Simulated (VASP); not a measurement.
# PbAu2 (Fd-3m) in VASP: further runs

Runs on PbAu2. Level: PBEsol. Tasks: single point, relaxation of cell and atoms.

All numbers are computed with VASP 6.6.1; they aren't measurements. Logs are shortened: lines on timing, memory, paths and dates and some standing lists are left out, and cuts for length are marked.

### 1 The cell of the first run

It takes space group Fd-3m (No. 227, cubic). Conventional cell: a = 7.954 Å, b = 7.954 Å, c = 7.954 Å, α = 90.00°, β = 90.00°, γ = 90.00°. Within 4.3 Å of Pb (site symmetry -43m) lie 12 Au at 3.30 Å and 4 Pb at 3.44 Å. Au (site symmetry -3m) has 6 Au at 2.81 Å and 6 Pb at 3.30 Å within 3.7 Å.

### 2 Single point, PBEsol

INCAR reads:

```
  PREC = Accurate
  ENCUT = 520
  EDIFF = 1E-6
  ISMEAR = 0
  SIGMA = 0.3
  LREAL = False
  LASPH = True
  NELM = 100
  ALGO = Normal
  ISIF = 2
  LWAVE = False
  LCHARG = False
  GGA = PS
  NBANDS = 45
```

KPOINTS reads:

```
Automatic mesh
0
Gamma
  8 8 8
```

POSCAR reads:

```
PbAu2
1.0
    0.0000000000      3.9770396870      3.9770396870
    3.9770396870      0.0000000000      3.9770396870
    3.9770396870      3.9770396870      0.0000000000
Pb Au
2 4
Direct
    0.0000000000      0.0000000000      0.0000000000
    0.2500000000      0.2500000000      0.2500000000
    0.6250000000      0.6250000000      0.6250000000
    0.1250000000      0.6250000000      0.6250000000
    0.6250000000      0.6250000000      0.1250000000
    0.6250000000      0.1250000000      0.6250000000
```

Potentials or basis: VASP PAW PBE potentials, release 64 (Pb_d, Au).

Run with:

```sh
$ cat potpaw_PBE.64/Pb_d/POTCAR potpaw_PBE.64/Au/POTCAR > POTCAR
$ mpirun -np 1 vasp_std > vasp.out
```

OUTCAR:

```text
PREC = Accurate
   ENCUT = 520
   EDIFF = 1E-6
   ISMEAR = 0
   LREAL = False
   LASPH = True
   NELM = 100
   ISIF = 2
   GGA = PS

 ion  position               nearest neighbor table
   1  0.000  0.000  0.000-   3 3.30   5 3.30   6 3.30   3 3.30   4 3.30   5 3.30   3 3.30   4 3.30
                             6 3.30   4 3.30   5 3.30   6 3.30   2 3.44   2 3.44   2 3.44   2 3.44
   2  0.250  0.250  0.250-   4 3.30   5 3.30   6 3.30   3 3.30   4 3.30   6 3.30   3 3.30   4 3.30
                             5 3.30   3 3.30   5 3.30   6 3.30   1 3.44   1 3.44   1 3.44   1 3.44
   3  0.625  0.625  0.625-   4 2.81   5 2.81   6 2.81   5 2.81   6 2.81   4 2.81   1 3.30   2 3.30
                             1 3.30   2 3.30   1 3.30   2 3.30
   4  0.125  0.625  0.625-   3 2.81   5 2.81   6 2.81   3 2.81   5 2.81   6 2.81   2 3.30   1 3.30
                             1 3.30   2 3.30   2 3.30   1 3.30
   5  0.625  0.625  0.125-   3 2.81   3 2.81   4 2.81   6 2.81   6 2.81   4 2.81   1 3.30   2 3.30
                             1 3.30   2 3.30   1 3.30   2 3.30
   6  0.625  0.125  0.625-   3 2.81   5 2.81   3 2.81   4 2.81   5 2.81   4 2.81   2 3.30   1 3.30
                             2 3.30   2 3.30   1 3.30   1 3.30

  LATTYP: Found a face centered cubic cell.
 ALAT       =     7.9540793740

  Lattice vectors:

 A1 = (   0.0000000000,   3.9770396870,   3.9770396870)
 A2 = (   3.9770396870,   0.0000000000,   3.9770396870)
 A3 = (   3.9770396870,   3.9770396870,   0.0000000000)

Analysis of symmetry for initial positions (statically):
=====================================================================
 Subroutine PRICEL returns:
 Original cell was already a primitive cell.

 Routine SETGRP: Setting up the symmetry group for a
 face centered cubic supercell.

 Subroutine GETGRP returns: Found 48 space group operations
 (whereof 24 operations were pure point group operations)
 out of a pool of 48 trial point group operations.

The static configuration has the point symmetry T_d .
 The point group associated with its full space group is O_h .

Analysis of symmetry for dynamics (positions and initial velocities):
=====================================================================
 Subroutine PRICEL returns:
 Original cell was already a primitive cell.

 Routine SETGRP: Setting up the symmetry group for a
 face centered cubic supercell.

 Subroutine GETGRP returns: Found 48 space group operations
 (whereof 24 operations were pure point group operations)
 out of a pool of 48 trial point group operations.

The dynamic configuration has the point symmetry T_d .
 The point group associated with its full space group is O_h .

 Subroutine INISYM returns: Found 48 space group operations
 (whereof 24 operations are pure point group operations),
 and found     1 'primitive' translations

----------------------------------------------------------------------------------------

                                     Primitive cell

  volume of cell :     125.8084

  direct lattice vectors                    reciprocal lattice vectors
     0.000000000  3.977039687  3.977039687    -0.125721652  0.125721652  0.125721652
     3.977039687  0.000000000  3.977039687     0.125721652 -0.125721652  0.125721652
     3.977039687  3.977039687  0.000000000     0.125721652  0.125721652 -0.125721652

  length of vectors
     5.624383463  5.624383463  5.624383463     0.217756289  0.217756289  0.217756289

  position of ions in fractional coordinates (direct lattice)
     0.000000000  0.000000000  0.000000000
     0.250000000  0.250000000  0.250000000
     0.625000000  0.625000000  0.625000000
     0.125000000  0.625000000  0.625000000
     0.625000000  0.625000000  0.125000000
     0.625000000  0.125000000  0.625000000

  ion indices of the primitive-cell ions
   primitive index   ion index
                 1           1
                 2           2
                 3           3
                 4           4
                 5           5
                 6           6

----------------------------------------------------------------------------------------

 KPOINTS: Automatic mesh

Automatic generation of k-mesh.
 Grid dimensions read from file:
 generate k-points for:    8    8    8

 Generating k-lattice:

  Cartesian coordinates                     Fractional coordinates (reciprocal lattice)
    -0.015715207  0.015715207  0.015715207     0.125000000  0.000000000  0.000000000
     0.015715207 -0.015715207  0.015715207     0.000000000  0.125000000  0.000000000
     0.015715207  0.015715207 -0.015715207     0.000000000  0.000000000  0.125000000

  Length of vectors
     0.027219536  0.027219536  0.027219536

  Shift w.r.t. Gamma in fractional coordinates (k-lattice)
     0.000000000  0.000000000  0.000000000

 Subroutine IBZKPT returns following result:
 ===========================================

 Found     29 irreducible k-points:

 Following reciprocal coordinates:
            Coordinates               Weight
  0.000000  0.000000  0.000000      1.000000
  0.125000  0.000000  0.000000      8.000000
  0.250000  0.000000  0.000000      8.000000
  0.375000  0.000000  0.000000      8.000000
  0.500000  0.000000  0.000000      4.000000
  0.125000  0.125000  0.000000      6.000000
[... 16 lines left out ...]
  0.500000  0.250000  0.125000     48.000000
 -0.375000  0.250000  0.125000     24.000000
 [... further k-points ...]
   k-points           NKPTS =     29   k-points in BZ     NKDIM =     29   number of bands    NBANDS=     45
   number of dos      NEDOS =    301   number of ions     NIONS =      6
   total plane-waves  NPLWV =  74088
   dimension x,y,z NGX =    42 NGY =   42 NGZ =   42
   dimension x,y,z NGXF=    84 NGYF=   84 NGZF=   84
   ions per type =               2   4
   NGX,Y,Z   is equivalent  to a cutoff of  12.41, 12.41, 12.41 a.u.
   NGXF,Y,Z  is equivalent  to a cutoff of  24.83, 24.83, 24.83 a.u.
 SYSTEM =  unknown system
   PREC   = accura    normal or accurate (medium, high low for compatibility)
   ISTART =      0    job   : 0-new  1-cont  2-samecut
   ICHARG =      2    charge: 1-file 2-atom 10-const
   ISPIN  =      1    spin polarized calculation?
   LNONCOLLINEAR =      F non collinear calculations
   LSORBIT =      F    spin-orbit coupling
   LASPH  =      T    aspherical Exc in radial PAW
   ENCUT  =  520.0 eV  38.22 Ry    6.18 a.u.  10.46 10.46 10.46*2*pi/ulx,y,z
   NELM   =    100;   NELMIN=  2; NELMDL= -5     # of ELM steps
   EDIFF  = 0.1E-05   stopping-criterion for ELM
   LREAL  =      F    real-space projection
   EDIFFG = 0.1E-04   stopping-criterion for IOM
   NSW    =      0    number of steps for IOM
   IBRION =     -1    ionic relax: 0-MD 1-quasi-New 2-CG
   NFREE  =      0    steps in history (QN), initial steepest desc. (CG)
   ISIF   =      2    stress and relaxation
   ISYM   =      2    0-nonsym 1-usesym 2-fastsym
   POTIM  = 0.5000    time-step for ionic-motion
   TEBEG  =    0.0;   TEEND  =   0.0 temperature during run
   PSTRESS=    0.0 pullay stress
   NELECT =      72.0000    total number of electrons
   NUPDOWN=      -1.0000    fix difference up-down
   EMIN   =  10.00;   EMAX   =-10.00  energy-range for DOS
   EFERMI =   0.00;   METHOD = LEGACY
   ISMEAR =     0;   SIGMA  =   0.30  broadening in eV -4-tet -1-fermi 0-gaus
   EFERMI_NEDOS =   21; number of points for ismear=-14 and -15
   IALGO  =     38    algorithm
   IMIX   =      4    mixing-type and parameters
     AMIX     =   0.40;   BMIX     =  1.00
     AMIX_MAG =   1.60;   BMIX_MAG =  1.00
  volume/ion in A,a.u.               =      20.97       141.50
  Fermi-wavevector in a.u.,A,eV,Ry     =   1.359197  2.568510 25.135627  1.847416
  Thomas-Fermi vector in A             =   2.485966
   LORBIT       =      0    0 simple, 1 ext, 2 COOP (PROOUT), +10 PAW based schemes
   GGA     = PS    functional components
   LHFCALC =     F    Hartree Fock is set to
   AEXX    =    0.0000 exact exchange contribution
   IVDW    =     0    specifies the selected vdW correction
   LEPSILON=     F    determine dielectric tensor
   LRPA    =     F    only Hartree local field effects (RPA)
 non-spin polarized calculation
 Gauss-broadening in eV      SIGMA  =   0.30
  energy-cutoff  :      520.00
  volume of cell :      125.81
 maximum number of plane-waves:      3407
 NGX is ok and might be reduce to    42
   NGX = 21   NGY = 21   NGZ = 21

 number of electron      72.0000003 magnetization

 Free energy of the ion-electron system (eV)
  ---------------------------------------------------
  ext. energy  EPLUGINS =         0.00000000
  ---------------------------------------------------
  free energy    TOTEN  =       -24.06125899 eV

  energy without entropy =      -23.98184591  energy(sigma->0) =      -24.02155245

 E-fermi :   8.3418     XC(G=0): -11.8558

 val. band max:        8.3152420686   @ k =  -0.2500   0.3750   0.1250
 cond. band min:       8.3858715366   @ k =   0.1250   0.0000   0.0000
 fundamental gap:      0.0706294680
 Fermi energy:         8.3417858202

 k-point     1 :       0.0000    0.0000    0.0000
  band No.  band energies     occupation
      1      -8.4063      2.00000
      2      -8.4063      2.00000
      3      -8.4063      2.00000
      4      -8.3824      2.00000
      5      -8.3824      2.00000
      6      -8.2416      2.00000
[... 37 lines left out ...]
     44      12.2245      0.00000
     45      12.2245      0.00000

 k-point     2 :       0.1250    0.0000    0.0000
  band No.  band energies     occupation
      1      -8.4121      2.00000
      2      -8.4121      2.00000
      3      -8.4037      2.00000
      4      -8.3751      2.00000
      5      -8.3751      2.00000
      6      -8.2538      2.00000
[... 37 lines left out ...]
     44      13.0103      0.00000
     45      13.0103      0.00000

 k-point     3 :       0.2500    0.0000    0.0000
  band No.  band energies     occupation
      1      -8.4184      2.00000
      2      -8.4184      2.00000
      3      -8.3992      2.00000
      4      -8.3657      2.00000
      5      -8.3657      2.00000
      6      -8.2639      2.00000
[... 997 lines left out ...]
     44      14.6303      0.00000
     45      15.2904      0.00000

 k-point    24 :      -0.3750    0.2500    0.1250
  band No.  band energies     occupation
      1      -8.4376      2.00000
      2      -8.4283      2.00000
      3      -8.3769      2.00000
      4      -8.3490      2.00000
      5      -8.3387      2.00000
      6      -8.2987      2.00000
[... 37 lines left out ...]
     44      15.3805      0.00000
     45      15.5414      0.00000

 [... further k-points ...]

------------------------ aborting loop because EDIFF is reached ----------------------------------------

  FORCE on cell =-STRESS in cart. coord.  units (eV):
  Direction    XX          YY          ZZ          XY          YZ          ZX
  --------------------------------------------------------------------------------------
  -------------------------------------------------------------------------------------
  Total       -0.1493932     -0.1493932     -0.1493932      0.0000000      0.0000000     -0.0000000
  in kB       -1.9025301     -1.9025301     -1.9025301      0.0000000      0.0000000     -0.0000000
  external PRESSURE =      -1.9025301 kB  Pullay stress =       0.0000000 kB

 VOLUME and BASIS-vectors are now :
 -----------------------------------------------------------------------------
  energy-cutoff  :      520.00
  volume of cell :      125.81
      direct lattice vectors                 reciprocal lattice vectors
     0.000000000  3.977039687  3.977039687    -0.125721652  0.125721652  0.125721652
     3.977039687  0.000000000  3.977039687     0.125721652 -0.125721652  0.125721652
     3.977039687  3.977039687  0.000000000     0.125721652  0.125721652 -0.125721652

 POSITION                                       TOTAL-FORCE (eV/Angst)
 -----------------------------------------------------------------------------------
      0.00000      0.00000      0.00000        -0.000000     -0.000000     -0.000000
      1.98852      1.98852      1.98852         0.000000      0.000000      0.000000
      4.97130      4.97130      4.97130        -0.000000      0.000000     -0.000000
      4.97130      2.98278      2.98278        -0.000000      0.000000      0.000000
      2.98278      2.98278      4.97130        -0.000000     -0.000000     -0.000000
      2.98278      4.97130      2.98278        -0.000000     -0.000000      0.000000
 -----------------------------------------------------------------------------------
    total drift:                                0.000000      0.000000      0.000000

  FREE ENERGIE OF THE ION-ELECTRON SYSTEM (eV)
  ---------------------------------------------------
  free  energy   TOTEN  =       -24.0612589880 eV

  energy  without entropy=      -23.9818459121  energy(sigma->0) =      -24.02155245
```

It took 67 s on 1 thread of AMD EPYC 9R45 (Zen 5), shared host; peak memory 0.29 GiB.

What came out:

| Quantity | Value |
| --- | --- |
| Free energy | -24.0613 eV |
| Pressure | -0.2 GPa |

Levels at points of the mesh, in eV from the Fermi level:
```csv
k point,band 32,band 33,band 34,band 35,band 36,band 37,band 38,band 39,band 40,band 41
"(0.00, 0.00, 0.00)",-1.42,-1.42,-0.95,-0.95,-0.95,0.41,1.39,1.39,1.39,2.87
"(0.50, 0.00, 0.00)",-2.90,-2.03,-1.42,-0.97,-0.97,1.37,1.37,1.73,3.81,4.59
"(0.50, 0.50, 0.00)",-3.00,-2.90,-2.90,-0.84,-0.84,2.80,2.80,4.11,4.11,4.98
```

Caveat: so wide a smearing shifts energies and pressures; the PAW data sets were made with another functional, which shifts forces and pressure a little; spin-orbit coupling is left out, which moves the levels of the heavy elements.

### 3 Relaxation of cell and atoms, PBEsol

This run uses another cell than the first one, of 20.75 Å³/atom.

INCAR reads:

```
SYSTEM = PbAu2
  PREC = Accurate
  ENCUT = 600
  EDIFF = 1E-6
  ISMEAR = 0
  SIGMA = 0.3
  LREAL = .FALSE.
  LASPH = .TRUE.
  NELM = 100
  ALGO = Normal
  ISIF = 3
  LWAVE = .FALSE.
  LCHARG = .FALSE.
  GGA = PS
  IBRION = 2
  NSW = 100
  EDIFFG = -0.002
```

KPOINTS reads:

```
regular mesh
0
G
  8 8 8
  0 0 0
```

POSCAR, as its differences from that of step 2:

```diff
@@ -2,5 +2,5 @@
 1.0
-    0.0000000000      3.9770396870      3.9770396870
-    3.9770396870      0.0000000000      3.9770396870
-    3.9770396870      3.9770396870      0.0000000000
+    0.0000000000      3.9635000000      3.9635000000
+    3.9635000000      0.0000000000      3.9635000000
+    3.9635000000      3.9635000000      0.0000000000
 Pb Au
```

Potentials or basis: VASP PAW PBE potentials, release 64 (Pb_d, Au).

Run with:

```sh
$ cat potpaw_PBE.64/Pb_d/POTCAR potpaw_PBE.64/Au/POTCAR > POTCAR
$ mpirun -np 1 vasp_std > vasp.out
```

It took 3.8 min on 1 thread of AMD EPYC 9R45 (Zen 5), shared host; peak memory 0.39 GiB.

The run converged. Its results:

* Free energy: -24.0606 eV
* Relaxed volume: 20.95 Å³/atom
* Relaxed cell: a = 5.623 Å, b = 5.623 Å, c = 5.623 Å, α = 60.00°, β = 60.00°, γ = 60.00°
* Space group after relaxing (to 0.1 Å): Fd-3m (No. 227)
* Energy gained by relaxing: 0.6 meV/atom
* Ionic steps: 3
* Pressure after relaxing: 0.0 GPa

Step by step:
```csv
step,energy change (eV),largest force (eV/Å),pressure (GPa),volume (Å³)
1,0.0000,0.0000,1.01,124.53
2,0.0001,0.0000,-0.99,126.90
3,-0.0037,0.0000,0.00,125.69
```

Final structure:
```
Pb Au
1.0
     0.00000    3.97582    3.97582
     3.97582    0.00000    3.97582
     3.97582    3.97582    0.00000
Pb Au
2 4
Direct
  0.00000 0.00000 0.00000
  0.25000 0.25000 0.25000
  0.62500 0.62500 0.62500
  0.12500 0.62500 0.62500
  0.62500 0.62500 0.12500
  0.62500 0.12500 0.62500
```

Levels at points of the mesh, in eV from the Fermi level:
| k point | band 32 | band 33 | band 34 | band 35 | band 36 | band 37 | band 38 | band 39 | band 40 | band 41 |
| --- | --- | --- | --- | --- | --- | --- | --- | --- | --- | --- |
| (0.00, 0.00, 0.00) | -1.42 | -1.42 | -0.95 | -0.95 | -0.95 | 0.41 | 1.39 | 1.39 | 1.39 | 2.87 |
| (0.50, 0.00, 0.00) | -2.90 | -2.03 | -1.42 | -0.97 | -0.97 | 1.37 | 1.37 | 1.73 | 3.81 | 4.59 |
| (0.50, 0.50, 0.00) | -3.00 | -2.90 | -2.90 | -0.84 | -0.84 | 2.81 | 2.81 | 4.12 | 4.12 | 4.98 |

Caveat: so wide a smearing shifts energies and pressures; the PAW data sets were made with another functional, which shifts forces and pressure a little; spin-orbit coupling is left out, which moves the levels of the heavy elements. Zero-point motion and thermal expansion aren't in these numbers.

### 4 Single point, PBEsol

This run uses another cell than the first one, of 20.75 Å³/atom.

INCAR reads:

```
SYSTEM = PbAu2
ALGO     = Normal         ! electronic algorithm
EDIFF    = 1E-6           ! SCF threshold, eV
ENCUT    = 520            ! plane-wave cutoff, eV
GGA      = PS             ! functional
ISIF     = 2              ! what is computed and relaxed
ISMEAR   = 0              ! smearing method
LASPH    = .True.         ! aspherical terms in the spheres
LCHARG   = .True.         ! write CHGCAR
LELF     = .True.         ! ELF
LREAL    = .False.        ! projectors in reciprocal space
LVHAR    = .True.       
LWAVE    = .False.        ! write WAVECAR
NBANDS   = 45             ! bands
NELM     = 100            ! most SCF steps
PREC     = Accurate       ! precision mode
SIGMA    = 0.1            ! smearing width, eV
```

KPOINTS reads:

```
k-points
0
Gamma
  4 4 4
  0 0 0
```

POSCAR is that of step 3.

Run with:

```sh
$ cat potpaw_PBE.64/Pb_d/POTCAR potpaw_PBE.64/Au/POTCAR > POTCAR
$ mpirun -np 1 vasp_std > vasp.out
```

Wall time 23 s (1 thread of AMD EPYC 9R45 (Zen 5), shared host); peak memory 0.23 GiB.

It converged, with:

```
Free energy : -23.9535 eV
Pressure    : 0.9 GPa
```

Levels at points of the mesh, in eV from the Fermi level:
```tsv
k point	band 32	band 33	band 34	band 35	band 36	band 37	band 38	band 39	band 40	band 41
(0.00, 0.00, 0.00)	-1.39	-1.39	-0.93	-0.93	-0.93	0.42	1.45	1.45	1.45	2.91
(0.50, 0.00, 0.00)	-2.89	-2.00	-1.39	-0.94	-0.94	1.43	1.43	1.78	3.89	4.68
(0.50, 0.50, 0.00)	-3.00	-2.89	-2.89	-0.80	-0.80	2.88	2.88	4.20	4.20	5.08
```

Caveat: the PAW data sets were made with another functional, which shifts forces and pressure a little; spin-orbit coupling is left out, which moves the levels of the heavy elements.

### 5 Overview

```csv
task,cell,k mesh,cutoff (eV),smearing,pressure (GPa)
single point,"a = 5.624 Å, angles 60.0°, 6 atoms",8 × 8 × 8,520,gaussian 0.3 eV,-0.2
relaxation of cell and atoms,"relaxed from a = 5.605 Å, angles 60.0°, 6 atoms",8 × 8 × 8,600,gaussian 0.3 eV,0.0
single point,"a = 5.605 Å, angles 60.0°, 6 atoms",4 × 4 × 4,520,gaussian 0.1 eV,0.9
```

Alike in all rows: level PBEsol; potentials or basis VASP PAW PBE potentials, release 64 (Pb_d, Au); no spin polarisation.

Caveats: the PAW data sets were made with another functional, which shifts forces and pressure a little; spin-orbit coupling is left out, which moves the levels of the heavy elements; so wide a smearing shifts energies and pressures (at least some runs).

Absolute energies hang on the potentials; compare differences alone.
